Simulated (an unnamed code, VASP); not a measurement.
## AlN: VASP beside the unnamed code

One calculation is typed for both programs; each brings its own data sets. How far apart do they land? The cell is taken from a series of runs on this material, whose earlier steps may have relaxed, scaled, displaced or heated it; both programs get it as it stands.

Method: plane waves, with VASP 6.6.1 beside it; PBE, in the unnamed code.

## (1) The starting structure

It takes space group I-4m2 (No. 119, tetragonal). The conventional cell has a = 3.051 Å, b = 3.051 Å, c = 4.491 Å, α = 90.00°, β = 90.00°, γ = 90.00°. Nearest to N lie 4 Al at 1.89 Å. Al has 4 N at 1.89 Å nearest. Farther neighbours and most contacts between anions are not listed.

Structure file:

```xyz
2
Lattice="0.0000 2.1572 2.2456 2.1572 0.0000 2.2456 2.1572 2.1572 0.0000" Properties=species:S:1:pos:R:3 pbc="T T T"
N     1.0786    1.0786    1.1228
Al    0.0000    0.0000    0.0000
```

## (2) VASP: zone-centre phonons, PBE, pair 1

Second derivatives magnify differences that forces hide, and they need a tight electronic threshold.

Lines of VASP's logs that name or quote its potential files are left out.

The input, INCAR:

```
SYSTEM = AlN
PREC = Accurate
ENCUT = 600
EDIFF = 1E-08
NELM = 120
ISMEAR = 0
SIGMA = 0.01
LREAL = .FALSE.
ALGO = Normal
GGA = PE
NBANDS = 10
LORBIT = 11
LWAVE = .FALSE.
LCHARG = .FALSE.
ISIF = 2
IBRION = 8
LEPSILON = .TRUE.
LASPH = .TRUE.
GGA_COMPAT = .FALSE.
EFERMI = MIDGAP
KPAR = 2
```

The input, POSCAR:

```
AlN
1.0
    0.0000000000      2.1572330606      2.2456136774
    2.1572330606      0.0000000000      2.2456136774
    2.1572330606      2.1572330606      0.0000000000
N Al
1 1
Direct
    0.2500000000      0.2500000000      0.2500000000
    0.0000000000      0.0000000000      0.0000000000
```

The input, KPOINTS:

```
Automatic mesh
0
Gamma
12 12 12
0 0 0
```

PAW data sets: N and Al (PBE family, release 64).

On the command line:

```bash
mpirun -np 2 vasp_std
```

Numbers of over 12 decimals in the logs are rounded to 6 here.

What it wrote:

```text
[banner, memory and clock lines left out]
running    2 mpi-ranks, on    1 nodes
 distrk:  each k-point on    1 cores,    2 groups
 distr:  one band on    1 cores,    1 groups

 POSCAR found type information on POSCAR N Al
 POSCAR found :  2 types and       2 ions
 LDA part: xc-table for (Slater+PW92), standard interpolation
 POSCAR, INCAR and KPOINTS ok, starting setup
 FFT: planning ... GRIDC
 FFT: planning ... GRID_SOFT
 FFT: planning ... GRID
 WAVECAR not read
 entering main loop
       N       E                     dE             d eps       ncg     rms          rms(c)
DAV:   1     0.146688607509E+02    0.14669E+02   -0.42536E+03  3300   0.758E+02
DAV:   2    -0.161022833036E+02   -0.30771E+02   -0.29499E+02  3982   0.160E+02
DAV:   3    -0.172006728289E+02   -0.10984E+01   -0.10965E+01  3874   0.301E+01
DAV:   4    -0.172064050015E+02   -0.57322E-02   -0.57318E-02  3684   0.225E+00
DAV:   5    -0.172064729945E+02   -0.67993E-04   -0.67992E-04  3800   0.242E-01    0.860E+00
DAV:   6    -0.148455674403E+02    0.23609E+01   -0.12336E+01  3940   0.199E+01    0.285E+00
DAV:   7    -0.148400417071E+02    0.55257E-02   -0.14662E-01  3556   0.324E+00    0.201E+00
DAV:   8    -0.148346189695E+02    0.54227E-02   -0.24659E-02  3420   0.177E+00    0.520E-01
DAV:   9    -0.148336516164E+02    0.96735E-03   -0.24992E-03  3758   0.351E-01    0.223E-01
DAV:  10    -0.148337123011E+02   -0.60685E-04   -0.45716E-04  3580   0.148E-01    0.225E-02
DAV:  11    -0.148337158329E+02   -0.35317E-05   -0.20939E-05  3710   0.321E-02    0.132E-02
DAV:  12    -0.148337159415E+02   -0.10865E-06   -0.67818E-07  3618   0.728E-03    0.157E-03
DAV:  13    -0.148337159421E+02   -0.52631E-09   -0.18299E-07  3718   0.262E-03    0.902E-04
DAV:  14    -0.148337159481E+02   -0.60787E-08   -0.13015E-08  1976   0.886E-04
   1 F= -.14833716E+02 E0= -.14833716E+02  d E =0.000000E+00
 Linear response reoptimize wavefunctions to high precision
DAV:   1    -0.148337159490E+02   -0.84265E-09   -0.21255E-09  3540   0.352E-04
DAV:   2    -0.148337159490E+02   -0.23874E-11   -0.13398E-11  1792   0.374E-05
 Linear response G [H, r] |phi>, progress :
  Direction:   1
       N       E                     dE             d eps       ncg     rms
RMM:   1    -0.334349376765E+02   -0.33435E+02    0.17220E+01  7979   0.524E+01
RMM:   2    -0.302892473280E+02    0.31457E+01   -0.11610E+00  5276   0.106E+01
RMM:   3    -0.303056353751E+02   -0.16388E-01   -0.70202E-03  5364   0.105E+00
RMM:   4    -0.303067293177E+02   -0.10939E-02    0.10394E-04  5615   0.132E-01
RMM:   5    -0.303067651790E+02   -0.35861E-04   -0.65277E-07  5711   0.200E-02
RMM:   6    -0.303067649304E+02    0.24860E-06    0.83141E-06  5941   0.314E-03
RMM:   7    -0.303067657018E+02   -0.77144E-06   -0.89886E-08  5892   0.685E-04
RMM:   8    -0.303067657733E+02   -0.71557E-07   -0.16045E-06  5399   0.260E-04
RMM:   9    -0.303067657951E+02   -0.21774E-07   -0.33327E-07  4339   0.204E-04
RMM:  10    -0.303067657932E+02    0.18928E-08    0.12473E-07  3949   0.204E-04
RMM:  11    -0.303067657989E+02   -0.56555E-08    0.79898E-07  3451   0.204E-04
RMM:  12    -0.303067658051E+02   -0.61884E-08    0.30502E-07  2904   0.204E-04
 Linear response G [H, r] |phi>, progress :
  Direction:   2
       N       E                     dE             d eps       ncg     rms
RMM:   1    -0.293837245535E+02   -0.29384E+02    0.44298E+01  7883   0.512E+01
RMM:   2    -0.280030011187E+02    0.13807E+01   -0.10510E+00  5236   0.992E+00
RMM:   3    -0.280197110004E+02   -0.16710E-01   -0.63432E-03  5361   0.995E-01
RMM:   4    -0.280207740524E+02   -0.10631E-02    0.10164E-04  5582   0.125E-01
RMM:   5    -0.280208081029E+02   -0.34050E-04   -0.21556E-06  5698   0.189E-02
RMM:   6    -0.280208076601E+02    0.44281E-06    0.82797E-06  5952   0.303E-03
RMM:   7    -0.280208083994E+02   -0.73930E-06    0.87791E-07  5872   0.691E-04
RMM:   8    -0.280208085176E+02   -0.11817E-06   -0.11958E-06  5350   0.287E-04
RMM:   9    -0.280208085182E+02   -0.65380E-09   -0.25830E-07  4373   0.236E-04
RMM:  10    -0.280208085183E+02   -0.82416E-10   -0.19103E-07  3970   0.235E-04
RMM:  11    -0.280208085185E+02   -0.24813E-09   -0.27826E-06  3445   0.236E-04
RMM:  12    -0.280208085155E+02    0.30069E-08   -0.34944E-07  2964   0.236E-04
 Linear response G [H, r] |phi>, progress :
  Direction:   3
       N       E                     dE             d eps       ncg     rms
RMM:   1    -0.313920261081E+02   -0.31392E+02    0.29377E+01  7785   0.514E+01
RMM:   2    -0.291344153997E+02    0.22576E+01   -0.11358E+00  5226   0.100E+01
RMM:   3    -0.291464743676E+02   -0.12059E-01   -0.14490E-02  5334   0.101E+00
RMM:   4    -0.291467813922E+02   -0.30702E-03   -0.20638E-04  5540   0.128E-01
RMM:   5    -0.291467856957E+02   -0.43035E-05   -0.45891E-06  5599   0.195E-02
RMM:   6    -0.291467858827E+02   -0.18697E-06   -0.11847E-07  5843   0.311E-03
RMM:   7    -0.291467858991E+02   -0.16347E-07   -0.30148E-07  5730   0.699E-04
[...]
RMM:   5    -0.241129672878E+00   -0.98640E-08   -0.75926E-09  5498   0.775E-04
 change of polarisation eV/A/(eV/A) component  1 :     0.482     0.089     0.122
 dielectric tensor                  component  1 :     5.175     0.767     1.057
 Linear response to external field (no local field effect), progress :
  Direction:   2
[...]
RMM:   5    -0.228460712064E+00   -0.23968E-02   -0.88271E-05 15860   0.774E-02    0.106E-02
RMM:   6    -0.228609428784E+00   -0.14872E-03   -0.12985E-06 16346   0.970E-03    0.459E-03
RMM:   7    -0.228739350768E+00   -0.12992E-03   -0.53674E-07 15980   0.633E-03    0.329E-04
RMM:   8    -0.228738939531E+00    0.41124E-06   -0.17095E-09 16624   0.449E-04    0.113E-04
RMM:   9    -0.228739405679E+00   -0.46615E-06   -0.11293E-09 14989   0.259E-04    0.151E-05
RMM:  10    -0.228739478604E+00   -0.72926E-07   -0.26657E-09 10515   0.366E-05    0.476E-06
 change of polarisation eV/A/(eV/A) component  2 :     0.046     0.415     0.005
 dielectric tensor                  component  2 :     0.398     4.596     0.044
 Linear response to external field, progress :
  Direction:   3
       N       E                     dE             d eps       ncg     rms          rms(c)
RMM:   1    -0.210762684042E+00   -0.21076E+00   -0.74524E-01 12460   0.226E+00
RMM:   2    -0.215238652365E+00   -0.44760E-02   -0.18218E-03  9058   0.309E-01    0.690E-01
RMM:   3    -0.212018815172E+00    0.32198E-02   -0.30717E-03  8788   0.378E-01    0.419E-01
RMM:   4    -0.225054580665E+00   -0.13036E-01   -0.48721E-03  9184   0.485E-01    0.647E-02
RMM:   5    -0.227475064319E+00   -0.24205E-02   -0.93902E-05  9200   0.797E-02    0.106E-02
RMM:   6    -0.227631828589E+00   -0.15676E-03   -0.13341E-06  9531   0.987E-03    0.469E-03
RMM:   7    -0.227760369848E+00   -0.12854E-03   -0.54050E-07  9270   0.634E-03    0.334E-04
RMM:   8    -0.227759898554E+00    0.47129E-06   -0.30513E-09  9705   0.462E-04    0.121E-04
RMM:   9    -0.227760430016E+00   -0.53146E-06   -0.10249E-09  8738   0.268E-04    0.104E-05
RMM:  10    -0.227760529507E+00   -0.99490E-07   -0.12278E-10  6174   0.373E-05    0.470E-06
 change of polarisation eV/A/(eV/A) component  3 :     0.098     0.021     0.413
 dielectric tensor                  component  3 :     0.847     0.184     4.578
 Linear response DOF=           4
 Linear response progress:
  Degree of freedom:   1/  4
       N       E                     dE             d eps       ncg     rms          rms(c)
RMM:   1    -0.234211399553E+00   -0.23421E+00    0.21946E-01 19008   0.330E+00
RMM:   2    -0.235361966415E+00   -0.11506E-02   -0.23046E-03 14603   0.461E-01    0.175E-01
RMM:   3    -0.236391392964E+00   -0.10294E-02   -0.65614E-04 14151   0.184E-01    0.870E-02
RMM:   4    -0.238355910896E+00   -0.19645E-02   -0.56030E-04 13947   0.169E-01    0.235E-02
RMM:   5    -0.238405355292E+00   -0.49444E-04   -0.18015E-05 15822   0.398E-02    0.262E-03
RMM:   6    -0.238423172829E+00   -0.17818E-04   -0.20900E-07 16317   0.370E-03    0.109E-03
RMM:   7    -0.238418370305E+00    0.48025E-05   -0.28685E-08 16094   0.152E-03    0.921E-05
RMM:   8    -0.238417316468E+00    0.10538E-05   -0.90234E-10 16547   0.179E-04    0.533E-05
RMM:   9    -0.238417310526E+00    0.59415E-08   -0.86350E-10 16606   0.838E-05    0.435E-06
 first order change of Fermi-energy   0.32276E-04
 force on displaced ion       1 direction 1 : -14.205  -0.000  -0.000
 Born effective charge ion    1 direction 1 :  -2.529   0.000   0.000
 Linear response progress:
  Degree of freedom:   2/  4
       N       E                     dE             d eps       ncg     rms          rms(c)
RMM:   1    -0.233892708062E+00   -0.23389E+00    0.23471E-01 11123   0.330E+00
RMM:   2    -0.235469753539E+00   -0.15770E-02   -0.22299E-03  8608   0.453E-01    0.179E-01
RMM:   3    -0.236461354830E+00   -0.99160E-03   -0.69503E-04  8186   0.189E-01    0.884E-02
RMM:   4    -0.238432969719E+00   -0.19716E-02   -0.60500E-04  8193   0.173E-01    0.234E-02
RMM:   5    -0.238467805332E+00   -0.34836E-04   -0.19041E-05  9228   0.405E-02    0.269E-03
RMM:   6    -0.238486259222E+00   -0.18454E-04   -0.20906E-07  9444   0.376E-03    0.113E-03
RMM:   7    -0.238481206767E+00    0.50525E-05   -0.30199E-08  9310   0.157E-03    0.855E-05
RMM:   8    -0.238480293924E+00    0.91284E-06   -0.12143E-09  9678   0.185E-04    0.517E-05
RMM:   9    -0.238480290229E+00    0.36952E-08   -0.97926E-10  9599   0.886E-05    0.433E-06
 first order change of Fermi-energy   0.78422E-03
 force on displaced ion       1 direction 3 :  -0.000  -0.000 -15.045
 Born effective charge ion    1 direction 3 :   0.000   0.000  -2.556
 Linear response progress:
  Degree of freedom:   3/  4
       N       E                     dE             d eps       ncg     rms          rms(c)
RMM:   1    -0.592371102872E-02   -0.59237E-02   -0.50386E-03 22970   0.702E-01
RMM:   2    -0.527626864963E-02    0.64744E-03   -0.30534E-04 14711   0.158E-01    0.838E-02
RMM:   3    -0.518849205592E-02    0.87777E-04   -0.54766E-05 15302   0.531E-02    0.466E-02
RMM:   4    -0.520140549169E-02   -0.12913E-04   -0.48935E-05 15128   0.530E-02    0.819E-03
RMM:   5    -0.520005195302E-02    0.13535E-05   -0.19807E-06 15525   0.126E-02    0.961E-04
RMM:   6    -0.519839190761E-02    0.16600E-05   -0.55477E-08 15990   0.161E-03    0.454E-04
RMM:   7    -0.519682731248E-02    0.15646E-05   -0.15332E-08 15753   0.809E-04    0.527E-05
RMM:   8    -0.519682843497E-02   -0.11225E-08   -0.85482E-10 16189   0.822E-05    0.283E-05
 first order change of Fermi-energy  -0.10007E-05
 force on displaced ion       2 direction 1 : -14.203  -0.000  -0.000
 Born effective charge ion    2 direction 1 :   2.529   0.000   0.000
 Linear response progress:
  Degree of freedom:   4/  4
       N       E                     dE             d eps       ncg     rms          rms(c)
RMM:   1    -0.603639500166E-02   -0.60364E-02   -0.27865E-03 13306   0.730E-01
RMM:   2    -0.548752325360E-02    0.54887E-03   -0.29920E-04  8694   0.157E-01    0.867E-02
RMM:   3    -0.539967592496E-02    0.87847E-04   -0.60695E-05  8996   0.556E-02    0.479E-02
RMM:   4    -0.542282282213E-02   -0.23147E-04   -0.54204E-05  8835   0.546E-02    0.846E-03
RMM:   5    -0.542345429742E-02   -0.63148E-06   -0.19542E-06  9046   0.127E-02    0.969E-04
RMM:   6    -0.542210490131E-02    0.13494E-05   -0.34365E-08  9319   0.159E-03    0.449E-04
RMM:   7    -0.542055965973E-02    0.15452E-05   -0.10180E-08  9199   0.800E-04    0.482E-05
RMM:   8    -0.542056875677E-02   -0.90970E-08   -0.13465E-11  9445   0.799E-05    0.244E-05
 first order change of Fermi-energy   0.97793E-04
 force on displaced ion       2 direction 3 :  -0.000  -0.000 -15.048
 Born effective charge ion    2 direction 3 :   0.000   0.000   2.557
 Born effective charges drift removed
 Linear response finished
```

Hardware: 2 MPI ranks of Intel Xeon Platinum 8488C (Sapphire Rapids), shared host.

From OUTCAR (step 2):

```text
ion  position               nearest neighbor table
   1  0.250  0.250  0.250-   2 1.89   2 1.89   2 1.89   2 1.89
   2  0.000  0.000  0.000-   1 1.89   1 1.89   1 1.89   1 1.89

  LATTYP: Found a body centered tetragonal cell.
 ALAT       =     3.0507882515
 C/A-ratio  =     1.4721530911

 Subroutine GETGRP returns: Found  8 space group operations
 (whereof  8 operations were pure point group operations)

The static configuration has the point symmetry D_2d.

 Found    163 irreducible k-points:

   k-points           NKPTS =    163   k-points in BZ     NKDIM =    163   number of bands    NBANDS=     10

   dimension x,y,z NGX =    28 NGY =   28 NGZ =   24
   dimension x,y,z NGXF=    56 NGYF=   56 NGZF=   48

   ENCUT  =  600.0 eV  44.10 Ry    6.64 a.u.   6.22  6.22  6.09*2*pi/ulx,y,z

   NELECT =       8.0000    total number of electrons

 k-points in reciprocal lattice and weights: Automatic mesh
   0.00000000  0.00000000  0.00000000       0.001
   0.08333333  0.00000000  0.00000000       0.005
   0.16666667 -0.00000000  0.00000000       0.005
   0.25000000  0.00000000  0.00000000       0.005
   0.33333333 -0.00000000  0.00000000       0.005
   0.41666667  0.00000000  0.00000000       0.005
   0.50000000  0.00000000  0.00000000       0.002
   0.08333333  0.08333333  0.00000000       0.001
   0.16666667  0.08333333  0.00000000       0.005
[...]
-0.33333333  0.16666667  0.50000000       0.002
  -0.25000000  0.25000000  0.50000000       0.001

 average (electrostatic) potential at core
       1 -59.9604       2 -71.6686

  Total        0.7418829      0.7418829     -0.0416186      0.0000000      0.0000000      0.0000000
  in kB       56.8704597     56.8704597     -3.1903532      0.0000000      0.0000000      0.0000000
  external PRESSURE =      36.8501887 kB  Pullay stress =       0.0000000 kB

  energy-cutoff  :      600.00
  volume of cell :       20.90
      direct lattice vectors                 reciprocal lattice vectors
     0.000000000  2.157233061  2.245613677    -0.231778387  0.231778387  0.222656285
     2.157233061  0.000000000  2.245613677     0.231778387 -0.231778387  0.222656285
     2.157233061  2.157233061  0.000000000     0.231778387  0.231778387 -0.222656285

 POSITION                                       TOTAL-FORCE (eV/Angst)
 -----------------------------------------------------------------------------------
      1.07862      1.07862      1.12281         0.000000      0.000000      0.000000
      0.00000      0.00000      0.00000        -0.000000     -0.000000      0.000000
 -----------------------------------------------------------------------------------
    total drift:                                0.000002      0.000002     -0.000002

 MACROSCOPIC STATIC DIELECTRIC TENSOR (including local field effects in DFT)
 ------------------------------------------------------
           4.595548     0.000000     0.000000
          -0.000000     4.595548     0.000000
           0.000000    -0.000000     4.577774
 ------------------------------------------------------

 PIEZOELECTRIC TENSOR (including local field effects)  for field in x, y, z        (C/m^2)
          XX          YY          ZZ          XY          YZ          ZX
  --------------------------------------------------------------------------------
  x     0.00000     0.00000     0.00000     0.00000    -0.62003     0.00000
  y     0.00000    -0.00000     0.00000     0.00000     0.00000    -0.62003
  z     0.00000     0.00000     0.00000    -0.62041     0.00000     0.00000

 BORN EFFECTIVE CHARGES (including local field effects) (in |e|, cummulative output)
 ---------------------------------------------------------------------------------
 ion    1
    1    -2.52868     0.00000     0.00000
    2     0.00000    -2.52868     0.00000
    3     0.00000     0.00000    -2.55654
 ion    2
    1     2.52868     0.00000     0.00000
    2     0.00000     2.52868     0.00000
    3     0.00000     0.00000     2.55654

 Eigenvectors and eigenvalues of the dynamical matrix
 ----------------------------------------------------

   1 f  =   19.973269 THz   125.495750 2PiTHz  666.236539 cm-1    82.602766 meV
             X         Y         Z           dx          dy          dz
      1.078617  1.078617  1.122807     0.000000    0.000000    0.811364
      0.000000  0.000000  0.000000     0.000000    0.000000   -0.584541

   2 f  =   19.406504 THz   121.934659 2PiTHz  647.331283 cm-1    80.258814 meV
             X         Y         Z           dx          dy          dz
      1.078617  1.078617  1.122807     0.161976    0.795078   -0.000000
      0.000000  0.000000  0.000000    -0.116675   -0.572715   -0.000000

   3 f  =   19.406504 THz   121.934659 2PiTHz  647.331283 cm-1    80.258814 meV
             X         Y         Z           dx          dy          dz
      1.078617  1.078617  1.122807     0.795078   -0.161976    0.000000
      0.000000  0.000000  0.000000    -0.572715    0.116675    0.000000

   4 f/i=    0.000456 THz     0.002864 2PiTHz    0.015206 cm-1     0.001885 meV
             X         Y         Z           dx          dy          dz
      1.078617  1.078617  1.122807    -0.376592   -0.446984   -0.000000
      0.000000  0.000000  0.000000    -0.522807   -0.620530   -0.000000

   5 f/i=    0.000456 THz     0.002864 2PiTHz    0.015206 cm-1     0.001885 meV
             X         Y         Z           dx          dy          dz
      1.078617  1.078617  1.122807    -0.446984    0.376592    0.000000
      0.000000  0.000000  0.000000    -0.620530    0.522807    0.000000

   6 f/i=    0.001058 THz     0.006645 2PiTHz    0.035276 cm-1     0.004374 meV
             X         Y         Z           dx          dy          dz
      1.078617  1.078617  1.122807     0.000000    0.000000   -0.584541
      0.000000  0.000000  0.000000     0.000000    0.000000   -0.811364

 MACROSCOPIC STATIC DIELECTRIC TENSOR IONIC CONTRIBUTION
 ------------------------------------------------------
           3.897470    -0.000000     0.000000
          -0.000000     3.897470     0.000000
           0.000000     0.000000     3.760758
 ------------------------------------------------------

 ELASTIC MODULI CONTR FROM IONIC RELAXATION (kBar)
 Direction    XX          YY          ZZ          XY          YZ          ZX
 --------------------------------------------------------------------------------
 XX           0.0000      0.0000      0.0000      0.0000      0.0000      0.0000
 YY           0.0000      0.0000      0.0000      0.0000      0.0000      0.0000
 ZZ           0.0000      0.0000      0.0000      0.0000      0.0000      0.0000
 XY           0.0000      0.0000      0.0000   -392.2665      0.0000      0.0000
 YZ           0.0000      0.0000      0.0000      0.0000   -423.2866      0.0000
 ZX           0.0000      0.0000      0.0000      0.0000      0.0000   -410.6360
 --------------------------------------------------------------------------------

 PIEZOELECTRIC TENSOR IONIC CONTR  for field in x, y, z        (C/m^2)
          XX          YY          ZZ          XY          YZ          ZX
  --------------------------------------------------------------------------------
  x     0.00000     0.00000     0.00000     0.00000     1.20860    -0.00000
  y     0.00000     0.00000     0.00000     0.00000    -0.00000     1.19040
  z     0.00000     0.00000     0.00000     1.14288     0.00000     0.00000
```

[end of part 1 of 2]

[Lines on the potential files, build, host, timing and source positions are cut from VASP's logs without a mark.]

[Logs are printed without paths, hosts, clocks, repeated set-up lines and the standing remarks that a program may print on its own settings, such as how far it seeks lower states.]

[Hosts, paths, dates, database ids (printed as entryN), source tags and the programs' standing remarks are cut or masked in the printed files.]

[VASP runs that did not converge can be left out without a line of their own.]
